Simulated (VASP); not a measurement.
## BaZrO3: electronic free energy of the static lattice less the lowest against volume, fitted and tested on a withheld row

System: BaZrO3, 1 Ba, 1 Zr and 3 O in the cell, space group Pm-3m. It takes the structure of a Materials Project entry for BaRuO3 (space group 221 there), with some of its atoms replaced by other elements, volume scaled by an estimate. From the study “BaZrO3: structure and properties in VASP”.

Method: optPBE-vdW; plane waves and PAW (Ba_sv, Zr_sv, O) (VASP 6.6.1). Settings shared by all rows: PAW datasets (Ba_sv, Zr_sv, O), PAW release PBE 64, 5×5×5 k-mesh, ENCUT 520 eV, ISMEAR -1, SIGMA 0.05 eV. Semilocal functionals usually underestimate gaps. All values are for a static lattice at zero temperature.

Each row is one run; the cell is scaled evenly and the fractional positions agree within 0.0002.

Computed values, one withheld:

| volume (Å³/atom) | electronic free energy of the static lattice less the lowest (meV/atom) |
| --- | --- |
| 14.362 | 29.44 |
| 14.667 | 12.74 |
| 14.973 | 3.18 |
| 15.278 | 0.00 |
| 15.584 | 2.59 |
| 15.89 | ? |
| 16.195 | 22.67 |

**Question.** Choose a law, fit it, and give the withheld electronic free energy of the static lattice less the lowest (volume = 15.89 Å³/atom).

**Law.** Energy against volume follows the Birch–Murnaghan form, which is a polynomial in the Eulerian strain: third order, a cubic in t = (V/15.278)^(−2/3) − 1. In symbols, E = c0 + c1 t + c2 t² + c3 t³, with electronic free energy of the static lattice less the lowest in meV/atom.

**Fit.** Least squares on 6 rows gives c0 = 0.0074967, c1 = 14.5228, c2 = 16121.1 and c3 = 3661.13.

| volume (Å³/atom) | t | computed | fit | computed − fit |
| --- | --- | --- | --- | --- |
| 14.362 | 0.04208 | 29.44 | 29.437 | 0.003 |
| 14.667 | 0.027583 | 12.74 | 12.750 | -0.010 |
| 14.973 | 0.013534 | 3.18 | 3.166 | 0.014 |
| 15.278 | 0 | 0.00 | 0.007 | -0.007 |
| 15.584 | -0.013134 | 2.59 | 2.589 | 0.001 |
| 16.195 | -0.038114 | 22.67 | 22.670 | 0.000 |

The slope vanishes at t = -4.50e-4, so the minimum lies at V = 15.278 × (1 + t)^(−3/2) = 15.29 Å³/atom. There B = V d²E/dV² = (4/9)(1 + t)² (d²E/dt²) / V = 150 GPa.

**Prediction.** At volume = 15.89 Å³/atom, t = -0.025844, so the law predicts 10.337 meV/atom. The computed value is 10.32 meV/atom, 0.017 below the prediction. The row lies between fitted rows, so this is an interpolation. The miss is 2.2 times the rms residual of the fit, 0.008.

Wall times in the study that this comes from, which may hold more runs than are used here (VASP, SCF, optPBE-vdW, BaZrO3, 5 atoms, k-mesh 5×5×5, cutoff 520 eV): 7 runs, 36 to 46 s each, on 2 MPI ranks of Intel Xeon 6975P-C (Granite Rapids), shared host.

[Hosts, paths, dates, database ids (printed as entryN), source tags and the programs' standing remarks are cut or masked in the printed files.]

[A measured line is paired with the nearest computed mode of its activity, which favours agreement.]

[In band tables of VASP the shares of atoms and orbitals are scaled to a sum of 1 inside the atoms' spheres.]
